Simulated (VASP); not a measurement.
# Relaxed cell of LaGe2Ru2 with and without spin-orbit coupling

Does spin-orbit coupling change the relaxed cell of LaGe2Ru2? The starting structure is a computed structure from the Materials Project. The first relaxation on each setting starts from this cell expanded by 3 % in volume.

Main program and level: VASP 6.6.1; Kohn-Sham DFT with plane waves and PAW; PBEsol and PBEsol + spin-orbit coupling.

### Step 1. Starting point

Symmetry: I4/mmm, No. 139, tetragonal system. The conventional cell has a = 4.309 Å, b = 4.309 Å, c = 10.141 Å, α = 90.00°, β = 90.00°, γ = 90.00°. Nearest to La lie 8 Ru at 3.33 Å and 10 Ge at 3.35 to 3.68 Å. Ru has 4 Ge at 2.44 Å and 4 Ru at 3.05 Å and 4 La at 3.33 Å nearest. Ge has 4 Ru at 2.44 Å and 1 Ge at 2.79 Å and 5 La at 3.35 to 3.68 Å nearest. Farther neighbours are not listed.

As a file:

```xyz
5
Lattice="0.0000 -4.3089 0.0000 -4.3089 0.0000 0.0000 2.1544 -2.1544 -5.0707" Properties=species:S:1:pos:R:3 pbc="T T T"
La    0.0000    0.0000    0.0000
Ru   -2.1544   -4.3089   -2.5354
Ru    0.0000   -2.1544   -2.5354
Ge   -2.1544   -2.1544   -1.3926
Ge    0.0000   -4.3089   -3.6781
```

### Step 2. Relaxation without spin-orbit coupling

This run starts from the cell of an earlier relaxation, which isn't shown; the restart sets up the plane waves anew.

Input file INCAR:

```
SYSTEM = LaGe2Ru2
PREC = Accurate
ENCUT = 450
EDIFF = 1E-06
NELM = 100
ISMEAR = 1
SIGMA = 0.15
LREAL = .FALSE.
ALGO = Normal
GGA = PS
NBANDS = 41
LASPH = .TRUE.
LORBIT = 11
LWAVE = .FALSE.
LCHARG = .FALSE.
KPAR = 8
IBRION = 2
NSW = 50
ISIF = 3
EDIFFG = -0.006
```

Input file POSCAR:

```
LaGe2Ru2
1.0
    0.0000000000     -4.2694494118      0.0000000000
   -4.2694494118      0.0000000000      0.0000000000
    2.1347247059     -2.1347247059     -5.0233500105
La Ru Ge
1 2 2
Direct
    0.0000000000      0.0000000000      0.0000000000
    0.7500000000      0.7500000000      0.5000000000
    0.2500000000      0.2500000000      0.5000000000
    0.3655591847      0.6344408153      0.2688816305
    0.6344408153      0.3655591847      0.7311183695
```

Input file KPOINTS:

```
Automatic mesh
0
Gamma
6 6 6
0 0 0
```

PAW data sets: La, Ru_pv and Ge_d (PBE family, release 64).

On the command line:

```bash
mpirun -np 8 vasp_std
```

What it wrote:

```text
[banner, memory and clock lines left out]
running    8 mpi-ranks, on    1 nodes
 distrk:  each k-point on    1 cores,    8 groups
 distr:  one band on    1 cores,    1 groups

 POSCAR found type information on POSCAR LaRuGe
 POSCAR found :  3 types and       5 ions
|                                                                             |
|           W    W    AA    RRRRR   N    N  II  N    N   GGGG   !!!           |
|           W    W   A  A   R    R  NN   N  II  NN   N  G    G  !!!           |
|           W    W  A    A  R    R  N N  N  II  N N  N  G       !!!           |
|           W WW W  AAAAAA  RRRRR   N  N N  II  N  N N  G  GGG   !            |
|           WW  WW  A    A  R   R   N   NN  II  N   NN  G    G                |
|           W    W  A    A  R    R  N    N  II  N    N   GGGG   !!!           |
|                                                                             |
|     For optimal performance we recommend to set                             |
|       NCORE = 2 up to number-of-cores-per-socket                            |
|     NCORE specifies how many cores store one orbital (NPAR=cpu/NCORE).      |
|     This setting can greatly improve the performance of VASP for DFT.       |
|     The default, NCORE=1 might be grossly inefficient on modern             |
|     multi-core architectures or massively parallel machines. Do your        |
|     Unfortunately you need to use the default for GW and RPA                |
|     calculations (for HF NCORE is supported but not extensively tested      |
|     yet).                                                                   |
|                                                                             |

|                                                                             |
|               ----> ADVICE to this user running VASP <----                  |
|                                                                             |
|     You enforced a specific xc type in the INCAR file but a different       |
|     [... a line on the potential file left out ...]
|     I HOPE YOU KNOW WHAT YOU ARE DOING!                                     |
|                                                                             |

 LDA part: xc-table for (Slater+PW92), standard interpolation
 POSCAR, INCAR and KPOINTS ok, starting setup
 FFT: planning ... GRIDC
 FFT: planning ... GRID_SOFT
 FFT: planning ... GRID
 WAVECAR not read
 entering main loop
       N       E                     dE             d eps       ncg     rms          rms(c)
DAV:   1     0.767401758829E+03    0.76740E+03   -0.28607E+04  3110   0.334E+03
DAV:   2     0.102610876373E+03   -0.66479E+03   -0.62813E+03  2476   0.777E+02
DAV:   3    -0.216025546219E+02   -0.12421E+03   -0.11804E+03  2626   0.232E+02
DAV:   4    -0.393051945270E+02   -0.17703E+02   -0.16681E+02  3891   0.767E+01
DAV:   5    -0.405236494859E+02   -0.12185E+01   -0.11953E+01  4038   0.198E+01    0.183E+01
DAV:   6    -0.397954337158E+02    0.72822E+00   -0.17625E+01  3454   0.199E+01    0.554E+00
DAV:   7    -0.390458108961E+02    0.74962E+00   -0.54429E+00  3554   0.137E+01    0.482E+00
DAV:   8    -0.389723504067E+02    0.73460E-01   -0.72222E-01  4119   0.494E+00    0.921E-01
DAV:   9    -0.389636051120E+02    0.87453E-02   -0.98042E-02  3807   0.213E+00    0.364E-01
DAV:  10    -0.389626289387E+02    0.97617E-03   -0.10090E-02  3864   0.611E-01    0.112E-01
DAV:  11    -0.389627008640E+02   -0.71925E-04   -0.12949E-03  4088   0.235E-01    0.477E-02
DAV:  12    -0.389627439877E+02   -0.43124E-04   -0.18111E-04  3960   0.689E-02    0.289E-02
DAV:  13    -0.389627739818E+02   -0.29994E-04   -0.12953E-04  3712   0.456E-02    0.128E-02
DAV:  14    -0.389627795714E+02   -0.55896E-05   -0.29478E-05  4016   0.190E-02    0.854E-03
DAV:  15    -0.389627820242E+02   -0.24528E-05   -0.11772E-05  3176   0.125E-02    0.409E-03
DAV:  16    -0.389627822027E+02   -0.17850E-06   -0.57418E-06  3576   0.830E-03
   1 F= -.38962782E+02 E0= -.38962086E+02  d E =-.389628E+02
 curvature:   0.00 expect dE= 0.000E+00 dE for cont linesearch  0.000E+00
 trial: gam= 0.00000 g(F)=  0.299E-05 g(S)=  0.725E-04 ort = 0.000E+00 (trialstep = 0.100E+01)
 search vector abs. value=  0.755E-04
 bond charge predicted
       N       E                     dE             d eps       ncg     rms          rms(c)
DAV:   1    -0.389650830973E+02   -0.23011E-02   -0.39695E-02  3254   0.188E+00    0.391E-01
DAV:   2    -0.389641772282E+02    0.90587E-03   -0.23461E-02  3528   0.914E-01    0.249E-01
DAV:   3    -0.389628400496E+02    0.13372E-02   -0.55641E-03  3680   0.470E-01    0.671E-02
DAV:   4    -0.389627602103E+02    0.79839E-04   -0.77130E-04  3680   0.206E-01    0.270E-02
DAV:   5    -0.389627505897E+02    0.96206E-05   -0.91495E-05  3712   0.824E-02    0.189E-02
DAV:   6    -0.389627513839E+02   -0.79417E-06   -0.13647E-05  3240   0.266E-02    0.356E-03
DAV:   7    -0.389627514292E+02   -0.45293E-07   -0.75970E-07  1975   0.104E-02
   2 F= -.38962751E+02 E0= -.38962050E+02  d E =0.307735E-04
 trial-energy change:    0.000031  1 .order    0.000029   -0.000075    0.000134
 step:   0.3608(harm=  0.3608)  dis= 0.00010  next Energy=   -38.962796 (dE=-0.136E-04)
 bond charge predicted
       N       E                     dE             d eps       ncg     rms          rms(c)
DAV:   1    -0.389637514893E+02   -0.10001E-02   -0.16256E-02  3260   0.121E+00    0.248E-01
DAV:   2    -0.389633839627E+02    0.36753E-03   -0.95631E-03  3488   0.584E-01    0.158E-01
DAV:   3    -0.389628397469E+02    0.54422E-03   -0.22697E-03  3656   0.302E-01    0.431E-02
DAV:   4    -0.389628034816E+02    0.36265E-04   -0.29712E-04  3696   0.131E-01    0.165E-02
DAV:   5    -0.389627982070E+02    0.52745E-05   -0.33857E-05  3680   0.509E-02    0.119E-02
DAV:   6    -0.389627951526E+02    0.30544E-05   -0.52409E-06  2744   0.169E-02    0.209E-03
DAV:   7    -0.389627951757E+02   -0.23041E-07   -0.36791E-07  1935   0.838E-03
   3 F= -.38962795E+02 E0= -.38962097E+02  d E =-.129730E-04
 curvature:  -0.18 expect dE=-0.135E-06 dE for cont linesearch -0.131E-08
 trial: gam= 0.01968 g(F)=  0.243E-07 g(S)=  0.721E-06 ort =-0.740E-06 (trialstep = 0.872E+00)
 search vector abs. value=  0.746E-06
 reached required accuracy - stopping structural energy minimisation
```

It took 30 s on 8 MPI ranks of Intel Xeon 6975P-C (Granite Rapids), shared host; peak memory 2.2 GiB.

The logs omit lines about the potential files and the build; timing stands in the text.

Parts of OUTCAR (step 2):

```text
ion  position               nearest neighbor table
   1  0.000  0.000  0.000-   2 3.30   2 3.30   2 3.30   3 3.30   2 3.30   3 3.30   3 3.30   3 3.30

  LATTYP: Found a body centered tetragonal cell.
 ALAT       =     4.2694494118
 C/A-ratio  =     2.3531605722

 Subroutine GETGRP returns: Found 16 space group operations
 (whereof 16 operations were pure point group operations)

The static configuration has the point symmetry D_4h.

 Found     30 irreducible k-points:

   k-points           NKPTS =     30   k-points in BZ     NKDIM =     30   number of bands    NBANDS=     41

   dimension x,y,z NGX =    30 NGY =   30 NGZ =   42
   dimension x,y,z NGXF=    60 NGYF=   60 NGZF=   84

   ENCUT  =  450.0 eV  33.07 Ry    5.75 a.u.   7.38  7.38 10.14*2*pi/ulx,y,z

   NELECT =      67.0000    total number of electrons

 k-points in reciprocal lattice and weights: Automatic mesh
   0.00000000  0.00000000  0.00000000       0.005
   0.16666667  0.00000000  0.00000000       0.037
   0.33333333  0.00000000  0.00000000       0.037
   0.50000000  0.00000000 -0.00000000       0.019
   0.16666667  0.16666667  0.00000000       0.019
   0.33333333  0.16666667  0.00000000       0.074
   0.50000000  0.16666667 -0.00000000       0.074
  -0.33333333  0.16666667  0.00000000       0.074
  -0.16666667  0.16666667  0.00000000       0.037
[...]
-0.16666667  0.16666667  0.33333333       0.019
   0.00000000  0.00000000  0.50000000       0.005

 average (electrostatic) potential at core
       1 -94.1255       2 -69.4747       3 -69.4747       4 -68.8862       5 -68.8862

 E-fermi :   9.4079

 k-point     1 :       0.0000    0.0000    0.0000
  band No.  band energies     occupation
    ...
     31       8.8617      2.00000
     32       8.8617      2.00000
     33       9.0114      2.00119
     34       9.1194      2.02035
     35       9.3264      1.78548
     36      10.5553     -0.00000
     37      11.3235     -0.00000
     38      11.3235     -0.00000
     39      11.9990     -0.00000
     40      12.1254     -0.00000
    ...

 k-point     2 :       0.1667    0.0000    0.0000
  band No.  band energies     occupation
    ...
     30       8.3950      2.00000
     31       8.6455      2.00000
     32       8.7900      2.00000
     33       8.9804      2.00042
     34       9.0436      2.00317
     35       9.5413     -0.01911
     36      10.7254     -0.00000
     37      11.1747     -0.00000
     38      11.3740     -0.00000
     39      12.0418     -0.00000
    ...

 k-point     3 :       0.3333    0.0000    0.0000
  band No.  band energies     occupation
    ...
     30       8.0642      2.00000
     31       8.1378      2.00000
     32       8.3022      2.00000
     33       8.5928      2.00000
     34       9.0514      2.00395
     35      10.4680     -0.00000
     36      10.5180     -0.00000
     37      11.6357     -0.00000
     38      11.6456     -0.00000
     39      12.1286     -0.00000
    ...

  Total        0.0041894      0.0041894     -0.0062985      0.0000000      0.0000000      0.0000000
  in kB        0.0733426      0.0733426     -0.1102655      0.0000000      0.0000000      0.0000000
  external PRESSURE =       0.0121399 kB  Pullay stress =       0.0000000 kB

  energy-cutoff  :      450.00
  volume of cell :       91.52
      direct lattice vectors                 reciprocal lattice vectors
     0.000000000 -4.268705173 -0.000000000     0.000000000 -0.234263075  0.099552502
    -4.268705173  0.000000000  0.000000000    -0.234263075  0.000000000 -0.099552502
     2.134352587 -2.134352587 -5.022475484     0.000000000  0.000000000 -0.199105004

 POSITION                                       TOTAL-FORCE (eV/Angst)
 -----------------------------------------------------------------------------------
      2.13435     -2.13435     -5.02248         0.000000     -0.000000      0.000000
     -2.13435     -4.26871     -2.51124         0.000000     -0.000000      0.000000
      0.00000     -2.13435     -2.51124         0.000000      0.000000     -0.000000
     -2.13435     -2.13435     -1.35055         0.000000     -0.000000     -0.000502
      0.00000     -4.26871     -3.67193        -0.000000      0.000000      0.000502
 -----------------------------------------------------------------------------------
    total drift:                                0.000000     -0.000000     -0.000000

  FREE ENERGIE OF THE ION-ELECTRON SYSTEM (eV)
  ---------------------------------------------------
  free  energy   TOTEN  =       -38.9627951757 eV

  energy  without entropy=      -38.9607010683  energy(sigma->0) =      -38.96209714

 reached required accuracy - stopping structural energy minimisation

 total charge
# of ion       s       p       d       f       tot
--------------------------------------------------
    1        2.042   5.630   0.715   0.146   8.533
    2        0.330   6.242   6.181   0.000  12.753
    3        0.330   6.242   6.181   0.000  12.753
    4        1.122   1.330  10.108   0.000  12.559
    5        1.122   1.330  10.108   0.000  12.559
--------------------------------------------------
tot          4.945  20.774  33.293   0.146  59.158

[... 3 further parts left out ...]
```

This run has no spin polarisation. Its electron count is odd, so without a moment it is a metal by construction. The run shows no gap at this level; if that holds and bands cross the Fermi level widely, this k-mesh is coarse for it. The PAW data sets were made with PBE, which is usual practice but a small mismatch for other functionals. The run keeps the 16 symmetry operations of its start, so it cannot find a distortion of lower symmetry.

Without spin-orbit coupling the relaxed cell holds 18.304 Å³ an atom, with a = 4.269 Å and c = 10.045 Å.

### Step 3. Relaxation with spin-orbit coupling

Against step 2 the input has LNONCOLLINEAR = .TRUE., MAGMOM = 0 0 0 0 0 0 0 0 0 0 0 0 0 0 0, GGA_COMPAT = .FALSE. and LSORBIT = .TRUE. (also changed: NBANDS and LMAXMIX). This run starts from the cell of an earlier relaxation, which isn't shown; the restart sets up the plane waves anew.

INCAR, as its differences from that of step 2:

```diff
@@ -10,4 +10,9 @@
 GGA = PS
-NBANDS = 41
+LNONCOLLINEAR = .TRUE.
+MAGMOM = 0 0 0 0 0 0 0 0 0 0 0 0 0 0 0
+NBANDS = 82
+GGA_COMPAT = .FALSE.
 LASPH = .TRUE.
+LSORBIT = .TRUE.
+LMAXMIX = 6
 LORBIT = 11
```

Input file POSCAR:

```
LaGe2Ru2
1.0
    0.0000000000     -4.2691665932      0.0000000000
   -4.2691665932      0.0000000000      0.0000000000
    2.1345832966     -2.1345832966     -5.0231420237
La Ru Ge
1 2 2
Direct
    0.0000000000      0.0000000000      0.0000000000
    0.7500000000      0.7500000000      0.5000000000
    0.2500000000      0.2500000000      0.5000000000
    0.3656258448      0.6343741552      0.2687483105
    0.6343741552      0.3656258448      0.7312516895
```

KPOINTS is that of step 2.

On the command line:

```bash
mpirun -np 8 vasp_ncl
```

What it wrote:

```text
[banner, memory and clock lines left out]
running    8 mpi-ranks, on    1 nodes
[...]
[... a notice as in an earlier step ...]

 [... a notice as in an earlier step ...]

 LDA part: xc-table for (Slater+PW92), standard interpolation
 POSCAR, INCAR and KPOINTS ok, starting setup
[...]
entering main loop
       N       E                     dE             d eps       ncg     rms          rms(c)
DAV:   1     0.103942989963E+04    0.10394E+04   -0.25090E+04  6196   0.341E+03
DAV:   2     0.223202213086E+03   -0.81623E+03   -0.77273E+03  5040   0.102E+03
DAV:   3     0.600835057554E+01   -0.21719E+03   -0.20142E+03  4952   0.317E+02
DAV:   4    -0.362339923126E+02   -0.42242E+02   -0.38867E+02  7080   0.123E+02
[...]
DAV:  12    -0.395474102305E+02   -0.11168E-04   -0.35947E-04  9184   0.144E-01    0.245E-02
DAV:  13    -0.395474135323E+02   -0.33018E-05   -0.43476E-05  8560   0.416E-02    0.119E-02
DAV:  14    -0.395474142088E+02   -0.67655E-06   -0.64739E-06  6664   0.199E-02
   1 F= -.39547414E+02 E0= -.39546670E+02  d E =-.395474E+02  mag=    -0.0000    -0.0000     0.0000
[... from here on, the cycles between the ionic steps are left out ...]
   2 F= -.39547417E+02 E0= -.39546671E+02  d E =-.280746E-05  mag=     0.0000     0.0000     0.0000
   3 F= -.39547420E+02 E0= -.39546675E+02  d E =-.581867E-05  mag=     0.0000     0.0000     0.0000
   4 F= -.39547422E+02 E0= -.39546675E+02  d E =-.730377E-05  mag=    -0.0000    -0.0000     0.0000
   5 F= -.39547421E+02 E0= -.39546677E+02  d E =-.707589E-05  mag=    -0.0000    -0.0000    -0.0000
   6 F= -.39547421E+02 E0= -.39546676E+02  d E =-.719984E-05  mag=    -0.0000    -0.0000     0.0000
[...]
reached required accuracy - stopping structural energy minimisation
```

Wall time 2.9 min (8 MPI ranks); peak memory 4.7 GiB.

Parts of OUTCAR (step 3):

```text
  Total       -0.0164460     -0.0164460     -0.0289862      0.0000000      0.0000000     -0.0000000
  in kB       -0.2878986     -0.2878986     -0.5074243      0.0000000      0.0000000     -0.0000000
  external PRESSURE =      -0.3610738 kB  Pullay stress =       0.0000000 kB

 POSITION                                       TOTAL-FORCE (eV/Angst)
 -----------------------------------------------------------------------------------
     -4.26880     -4.26880      0.00000        -0.000000      0.000000      0.000000
     -2.13440     -4.26880     -2.51125         0.000000      0.000000      0.000000
      0.00000     -2.13440     -2.51125        -0.000000     -0.000000      0.000000
     -2.13440     -2.13440     -1.34976        -0.000000      0.000000      0.003186
     -0.00000     -4.26880     -3.67273         0.000000     -0.000000     -0.003186
 -----------------------------------------------------------------------------------
    total drift:                               -0.000000     -0.000000      0.000000

  FREE ENERGIE OF THE ION-ELECTRON SYSTEM (eV)
  ---------------------------------------------------
  free  energy   TOTEN  =       -39.5474214087 eV

  energy  without entropy=      -39.5451847653  energy(sigma->0) =      -39.54667586

 magnetization (x)
# of ion       s       p       d       f       tot
--------------------------------------------------
    1        0.000  -0.000   0.000   0.000   0.000
    2       -0.000  -0.000   0.000   0.000  -0.000
    3        0.000  -0.000   0.000   0.000  -0.000
    4        0.000   0.000   0.000   0.000   0.000
    5        0.000   0.000  -0.000   0.000  -0.000
--------------------------------------------------
tot          0.000  -0.000  -0.000   0.000  -0.000

 magnetization (y)
# of ion       s       p       d       f       tot
--------------------------------------------------
    1        0.000  -0.000   0.000  -0.000  -0.000
    2        0.000   0.000   0.000   0.000   0.000
    3        0.000   0.000   0.000   0.000   0.000
    4        0.000   0.000  -0.000   0.000  -0.000
    5        0.000   0.000   0.000   0.000   0.000
--------------------------------------------------
tot          0.000   0.000   0.000  -0.000   0.000

 magnetization (z)
# of ion       s       p       d       f       tot
--------------------------------------------------
    1       -0.000  -0.000   0.000   0.000  -0.000
    2        0.000   0.000   0.000   0.000   0.000
    3        0.000   0.000   0.000   0.000   0.000
    4        0.000   0.000   0.000   0.000   0.000
    5        0.000   0.000   0.000   0.000   0.000
--------------------------------------------------
tot         -0.000  -0.000   0.000   0.000  -0.000

[... 1 part as in an earlier step ...]

[... 3 further parts left out ...]
[key lines of the parts left out:]
E-fermi :   9.4087
```

With spin-orbit coupling the relaxed cell holds 18.305 Å³ an atom, with a = 4.269 Å and c = 10.045 Å.

### Step 4. All runs side by side

| run | volume (Å³/atom) | a (Å) | c (Å) | pressure left (GPa) | core minutes |
| --- | --- | --- | --- | --- | --- |
| without spin-orbit coupling | 18.304 | 4.2687 | 10.045 | 0.001 | 18.4 |
| with spin-orbit coupling | 18.305 | 4.2688 | 10.045 | -0.036 | 86.4 |

Core minutes are wall time times ranks, summed over the relaxations behind a row (those for a bulk modulus apart), on shared hosts.

### Step 5. Outcome

- volume without spin-orbit coupling: 18.304 Å³/atom
- volume with spin-orbit coupling: 18.305 Å³/atom

The run with spin-orbit coupling gives a volume +0.00 % from the one without (a +0.00 % and c +0.00 %). The relaxations stop with 0.001 and -0.036 GPa left; at a bulk modulus of 50 GPa, to name a scale, that difference alone shifts the volume by 0.07 %. The change found is no larger, so no effect on the volume is resolved. The k mesh isn't tested here. GGA_COMPAT also differs between the two, which alone can make a change this small. Further runs on this material are not shown.

[Lines on the potential files, build, host, timing and source positions are cut from VASP's logs without a mark.]

[Logs are printed without paths, hosts, clocks, repeated set-up lines and the standing remarks that a program may print on its own settings, such as how far it seeks lower states.]

[Hosts, paths, dates, database ids (printed as entryN), source tags and the programs' standing remarks are cut or masked in the printed files.]
